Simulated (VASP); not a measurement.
# Sn4Au3 (a cell with a defect) in VASP: notebook, part 2 of 2

VASP 6.6.1. The steps go on from the part before.

### 3 Single point, PBEsol (hop of Au into the vacancy)

File INCAR:

```
SYSTEM = Sn4Au3
PREC = Accurate ; ENCUT = 520
EDIFF = 1E-6 ; ISMEAR = 0
SIGMA = 0.05 ; LREAL = .FALSE.
LASPH = .TRUE. ; NELM = 100
ALGO = Fast ; ISIF = 2
LWAVE = .FALSE. ; LCHARG = .TRUE.
GGA = PS ; LELF = .TRUE.
LVHAR = .TRUE. ; NBANDS = 54
```

File KPOINTS:

```
regular mesh
0
G
  4 4 3
  0 0 0
```

File POSCAR:

```
Sn4Au3
1.0
    4.2979446690      0.0000000000      0.0000000000
   -4.2979446689      7.4442585348      0.0000000000
    0.0000000000      0.0000000000      5.6279769667
Sn Au
4 3
Direct
    0.3554423839      0.3554423839      0.2216851646
    0.6721966553      0.1721967331      0.7366920697
    0.3278032729      0.8278031951      0.2633079362
    0.6445575442      0.6445575443      0.7783148414
    0.0000000000      0.0000000000      1.0000000059
    0.0000000000      0.0000000000      0.4999999141
    0.0000000419      0.4999999641      0.4999999141
```

Potentials or basis: VASP PAW PBE potentials, release 64 (Sn_d, Au).

Launch:

```console
cat potpaw_PBE.64/Sn_d/POTCAR potpaw_PBE.64/Au/POTCAR > POTCAR
mpirun -np 1 vasp_std > vasp.out
```

OUTCAR:

```text
SYSTEM = Sn4Au3
   PREC = Accurate
   ENCUT = 520
   EDIFF = 1E-6
   ISMEAR = 0
   LREAL = .FALSE.
   LASPH = .TRUE.
   NELM = 100
   ISIF = 2
   GGA = PS

 ion  position               nearest neighbor table
   1  0.355  0.355  0.222-   7 2.87   7 2.87   5 2.93   6 3.07   4 3.30   2 3.73   2 3.73
   2  0.672  0.172  0.737-   7 2.78   6 2.83   6 2.83   5 2.91   5 2.91   3 3.70   1 3.73   1 3.73

   3  0.328  0.828  0.263-   7 2.78   6 2.83   6 2.83   5 2.91   5 2.91   2 3.70   4 3.73   4 3.73

   4  0.645  0.645  0.778-   7 2.87   7 2.87   5 2.93   6 3.07   1 3.30   3 3.73   3 3.73
   5  0.000  0.000  0.000-   6 2.81   6 2.81   2 2.91   3 2.91   2 2.91   3 2.91   1 2.93   4 2.93

   6  0.000  0.000  0.500-   5 2.81   5 2.81   3 2.83   2 2.83   3 2.83   2 2.83   1 3.07   4 3.07

   7  0.000  0.500  0.500-   3 2.78   2 2.78   1 2.87   1 2.87   4 2.87   4 2.87

  LATTYP: Found a simple orthorhombic cell.
 ALAT       =     4.2979446690
 B/A-ratio  =     1.3094577525
 C/A-ratio  =     1.7320508076

  Lattice vectors:

 A1 = (  -4.2979446690,   0.0000000000,   0.0000000000)
 A2 = (   0.0000000000,   0.0000000000,   5.6279769667)
 A3 = (   0.0000000001,   7.4442585348,   0.0000000000)

Analysis of symmetry for initial positions (statically):
=====================================================================
 Subroutine PRICEL returns:
 Original cell was already a primitive cell.

 Routine SETGRP: Setting up the symmetry group for a
 simple orthorhombic supercell.

 Subroutine GETGRP returns: Found  4 space group operations
 (whereof  4 operations were pure point group operations)
 out of a pool of  8 trial point group operations.

The static configuration has the point symmetry C_2h.

Analysis of symmetry for dynamics (positions and initial velocities):
=====================================================================
 Subroutine PRICEL returns:
 Original cell was already a primitive cell.

 Routine SETGRP: Setting up the symmetry group for a
 simple orthorhombic supercell.

 Subroutine GETGRP returns: Found  4 space group operations
 (whereof  4 operations were pure point group operations)
 out of a pool of  8 trial point group operations.

The dynamic configuration has the point symmetry C_2h.

 Subroutine INISYM returns: Found  4 space group operations
 (whereof  4 operations are pure point group operations),
 and found     1 'primitive' translations

----------------------------------------------------------------------------------------

                                     Primitive cell

  volume of cell :     180.0672

  direct lattice vectors                    reciprocal lattice vectors
     4.297944669  0.000000000  0.000000000     0.232669352  0.134331713  0.000000000
    -4.297944669  7.444258535  0.000000000     0.000000000  0.134331713  0.000000000
     0.000000000  0.000000000  5.627976967     0.000000000  0.000000000  0.177683741

  length of vectors
     4.297944669  8.595889338  5.627976967     0.268663426  0.134331713  0.177683741

  position of ions in fractional coordinates (direct lattice)
     0.355442384  0.355442384  0.221685165
[... 45 lines left out ...]
  0.000000  0.000000  0.000000      1.000000
  0.250000 -0.000000  0.000000      4.000000
  0.500000 -0.000000  0.000000      1.000000
  0.000000  0.250000  0.000000      2.000000
  0.250000  0.250000  0.000000      2.000000
  0.500000  0.250000  0.000000      2.000000
[... 13 lines left out ...]
  0.000000  0.500000  0.333333      2.000000
  0.500000  0.500000  0.333333      2.000000
   k-points           NKPTS =     21   k-points in BZ     NKDIM =     21   number of bands    NBANDS=     54
   number of dos      NEDOS =    301   number of ions     NIONS =      7
   total plane-waves  NPLWV =  86016
   dimension x,y,z NGX =    32 NGY =   64 NGZ =   42
   dimension x,y,z NGXF=    64 NGYF=  128 NGZF=   84
   ions per type =               4   3
   NGX,Y,Z   is equivalent  to a cutoff of  12.38, 12.38, 12.41 a.u.
   NGXF,Y,Z  is equivalent  to a cutoff of  24.76, 24.76, 24.81 a.u.
 SYSTEM =  Sn4Au3
   PREC   = accura    normal or accurate (medium, high low for compatibility)
   ISTART =      0    job   : 0-new  1-cont  2-samecut
   ICHARG =      2    charge: 1-file 2-atom 10-const
   ISPIN  =      1    spin polarized calculation?
   LNONCOLLINEAR =      F non collinear calculations
   LSORBIT =      F    spin-orbit coupling
   LASPH  =      T    aspherical Exc in radial PAW
   ENCUT  =  520.0 eV  38.22 Ry    6.18 a.u.   7.99 15.98 10.46*2*pi/ulx,y,z
   NELM   =    100;   NELMIN=  2; NELMDL= -5     # of ELM steps
   EDIFF  = 0.1E-05   stopping-criterion for ELM
   LREAL  =      F    real-space projection
   EDIFFG = 0.1E-04   stopping-criterion for IOM
   NSW    =      0    number of steps for IOM
   IBRION =     -1    ionic relax: 0-MD 1-quasi-New 2-CG
   NFREE  =      0    steps in history (QN), initial steepest desc. (CG)
   ISIF   =      2    stress and relaxation
   ISYM   =      2    0-nonsym 1-usesym 2-fastsym
   POTIM  = 0.5000    time-step for ionic-motion
   TEBEG  =    0.0;   TEEND  =   0.0 temperature during run
   PSTRESS=    0.0 pullay stress
   NELECT =      89.0000    total number of electrons
   NUPDOWN=      -1.0000    fix difference up-down
   EMIN   =  10.00;   EMAX   =-10.00  energy-range for DOS
   EFERMI =   0.00;   METHOD = LEGACY
   ISMEAR =     0;   SIGMA  =   0.05  broadening in eV -4-tet -1-fermi 0-gaus
   EFERMI_NEDOS =   21; number of points for ismear=-14 and -15
   IALGO  =     68    algorithm
   IMIX   =      4    mixing-type and parameters
     AMIX     =   0.40;   BMIX     =  1.00
     AMIX_MAG =   1.60;   BMIX_MAG =  1.00
  volume/ion in A,a.u.               =      25.72       173.59
  Fermi-wavevector in a.u.,A,eV,Ry     =   1.294375  2.446013 22.795276  1.675406
  Thomas-Fermi vector in A             =   2.425961
   LORBIT       =      0    0 simple, 1 ext, 2 COOP (PROOUT), +10 PAW based schemes
   GGA     = PS    functional components
   LHFCALC =     F    Hartree Fock is set to
   AEXX    =    0.0000 exact exchange contribution
   IVDW    =     0    specifies the selected vdW correction
   LEPSILON=     F    determine dielectric tensor
   LRPA    =     F    only Hartree local field effects (RPA)
 non-spin polarized calculation
 RMM-DIIS sequential band-by-band and
 Gauss-broadening in eV      SIGMA  =   0.05
  energy-cutoff  :      520.00
  volume of cell :      180.07
 maximum number of plane-waves:      4892
   NGX = 15   NGY = 31   NGZ = 21

 number of electron      88.9999981 magnetization

 Free energy of the ion-electron system (eV)
  ---------------------------------------------------
  ext. energy  EPLUGINS =         0.00000000
  ---------------------------------------------------
  free energy    TOTEN  =       -29.71731498 eV

  energy without entropy =      -29.71387741  energy(sigma->0) =      -29.71559619

 E-fermi :   6.9085     XC(G=0): -10.5397

 val. band max:        6.8833362851   @ k =   0.2500  -0.0000   0.0000
 cond. band min:       6.9104815842   @ k =   0.5000   0.2500   0.0000
 fundamental gap:      0.0271452990
 Fermi energy:         6.9084919292

 k-point     1 :       0.0000    0.0000    0.0000
  band No.  band energies     occupation
      1     -14.4752      2.00000
      2     -14.4583      2.00000
      3     -14.4576      2.00000
      4     -14.4570      2.00000
      5     -14.4478      2.00000
      6     -14.4290      2.00000
[... 1186 lines left out ...]
     53      12.4502      0.00000
     54      12.5044      0.00000

------------------------ aborting loop because EDIFF is reached ----------------------------------------

  FORCE on cell =-STRESS in cart. coord.  units (eV):
  Direction    XX          YY          ZZ          XY          YZ          ZX
  --------------------------------------------------------------------------------------
  -------------------------------------------------------------------------------------
  Total       -4.7550468     -5.9804460     -6.0213067     -0.0000000      0.1268781      0.0000000
  in kB      -42.3088087    -53.2119992    -53.5755643     -0.0000000      1.1289183      0.0000000
  external PRESSURE =     -49.6987908 kB  Pullay stress =       0.0000000 kB

 VOLUME and BASIS-vectors are now :
 -----------------------------------------------------------------------------
  energy-cutoff  :      520.00
  volume of cell :      180.07
      direct lattice vectors                 reciprocal lattice vectors
     4.297944669  0.000000000  0.000000000     0.232669352  0.134331713  0.000000000
    -4.297944669  7.444258535  0.000000000     0.000000000  0.134331713  0.000000000
     0.000000000  0.000000000  5.627976967     0.000000000  0.000000000  0.177683741

 POSITION                                       TOTAL-FORCE (eV/Angst)
 -----------------------------------------------------------------------------------
      0.00000      2.64600      1.24764        -0.000000     -0.006087      0.029746
      2.14897      1.28188      4.14609        -0.000000     -0.004643      0.011794
     -2.14897      6.16238      1.48189         0.000000      0.004643     -0.011794
     -0.00000      4.79825      4.38034         0.000000      0.006087     -0.029746
      0.00000      0.00000      0.00000        -0.000000      0.000000      0.000000
      0.00000      0.00000      2.81399        -0.000000      0.000000      0.000000
     -2.14897      3.72213      2.81399         0.000000      0.000000      0.000000
 -----------------------------------------------------------------------------------
    total drift:                               -0.000112      0.000594      0.000326

  FREE ENERGIE OF THE ION-ELECTRON SYSTEM (eV)
  ---------------------------------------------------
  free  energy   TOTEN  =       -29.7173149838 eV

  energy  without entropy=      -29.7138774056  energy(sigma->0) =      -29.71559619
```

Wall time 4.8 min (1 thread of Intel Xeon Platinum 8259CL at 2.50GHz (Skylake/Cascade Lake), shared host); peak memory 0.37 GiB.

What came out:

```yaml
Free_energy: -29.7173 eV
Pressure: -5.0 GPa
Largest_force: 0.030 eV/Å
Band_gap_on_the_k_mesh: none (metal or under the smearing width)
```

Forces in eV/Å, atoms in the order of the input:
```
Sn   0.000 -0.006  0.030
Sn   0.000 -0.005  0.012
Sn   0.000  0.005 -0.012
Sn   0.000  0.006 -0.030
Au   0.000  0.000  0.000
Au   0.000  0.000  0.000
Au   0.000  0.000  0.000
```

Caveat: the k mesh is coarse (spacing up to 0.42 Å⁻¹), so the values aren't converged; the PAW data sets were made with another functional, which shifts forces and pressure a little.

### 4 Single point, PBEsol (one Au removed, atoms relaxed)

File INCAR:

```
SYSTEM = Sn4Au3
PREC = Accurate
ENCUT = 520
EDIFF = 1E-6
ISMEAR = 0
SIGMA = 0.05
LREAL = .FALSE.
LASPH = .TRUE.
NELM = 100
ALGO = Fast
ISIF = 2
LWAVE = .FALSE.
LCHARG = .FALSE.
GGA = PS
NBANDS = 54
```

File KPOINTS:

```
Automatic mesh
0
G
  4 4 3
  0 0 0
```

File POSCAR:

```
Sn4Au3
1.0
    4.2979446690      0.0000000000      0.0000000000
   -4.2979446689      7.4442585348      0.0000000000
    0.0000000000      0.0000000000      5.6279769667
Sn Au
4 3
Direct
    0.3554424796      0.3554424796      0.2783149346
    0.6721966351      0.1721966351      0.7633082000
    0.3278033649      0.8278033649      0.2366918000
    0.6445575204      0.6445575204      0.7216850654
    0.0000000000      0.0000000000      1.0000000000
    0.0000000000      0.0000000000      0.5000000000
    0.0000000000      0.5000000000      1.0000000000
```

Launch:

```console
cat potpaw_PBE.64/Sn_d/POTCAR potpaw_PBE.64/Au/POTCAR > POTCAR
mpirun -np 1 vasp_std > vasp.out
```

Wall time 4 min (1 thread of Intel Xeon Platinum 8259CL at 2.50GHz (Skylake/Cascade Lake), shared host); peak memory 0.37 GiB.

Results (log left out):

```yaml
Free_energy: -29.7173 eV
Pressure: -5.0 GPa
Largest_force: 0.030 eV/Å
Band_gap_on_the_k_mesh: none (metal or under the smearing width)
```

Forces on the atoms (eV/Å):
```
Sn   0.000 -0.006 -0.030
Sn   0.000 -0.005 -0.012
Sn   0.000  0.005  0.012
Sn   0.000  0.006  0.030
Au   0.000  0.000  0.000
Au   0.000  0.000  0.000
Au   0.000  0.000  0.000
```

Stress tensor (GPa, compression positive):
```
-4.24  0.00  0.00
 0.00 -5.33 -0.11
 0.00 -0.11 -5.37
```

Levels at points of the mesh, in eV from the Fermi level:
```tsv
k point	band 41	band 42	band 43	band 44	band 45	band 46	band 47	band 48	band 49	band 50
(0.00, 0.00, 0.00)	-1.55	-1.24	-1.12	-0.86	0.44	1.64	2.06	2.94	3.28	3.52
(0.50, 0.00, 0.00)	-1.63	-1.45	-1.44	-1.16	-1.13	-1.12	-0.73	0.83	1.39	2.99
(0.00, 0.50, 0.00)	-1.95	-1.48	-0.81	-0.35	0.31	0.82	1.35	2.59	3.29	4.02
(0.50, 0.50, 0.00)	-3.14	-1.83	-1.23	-0.90	-0.71	1.08	1.52	1.57	1.66	1.70
```

Caveat: the k mesh is coarse (spacing up to 0.42 Å⁻¹), so the values aren't converged; the PAW data sets were made with another functional, which shifts forces and pressure a little.

### 5 Overview

```tsv
cell	further INCAR settings	gap on the mesh (eV)	pressure (GPa)	largest force (eV/Å)
hop of Au into the vacancy	ALGO = Fast; EDIFF = 1e-07; NBANDS = 54	none	-3.3	1.06
hop of Au into the vacancy	ALGO = Fast; EDIFF = 1e-06; NBANDS = 54	none	-5.0	0.03
one Au removed, atoms relaxed	ALGO = Fast; EDIFF = 1e-06; NBANDS = 54	none	-5.0	0.03
```

Alike in all rows: task single point; level PBEsol; potentials or basis VASP PAW PBE potentials, release 64 (Sn_d, Au); no spin polarisation; k mesh 4 × 4 × 3; cutoff (eV) 520; smearing gaussian 0.05 eV; the mesh is coarse, so values aren't converged.

Caveats: all runs use coarse meshes; the PAW data sets were made with another functional, which shifts forces and pressure a little.

Total energies depend on the potentials used, so only differences within one code and one set of settings carry meaning.
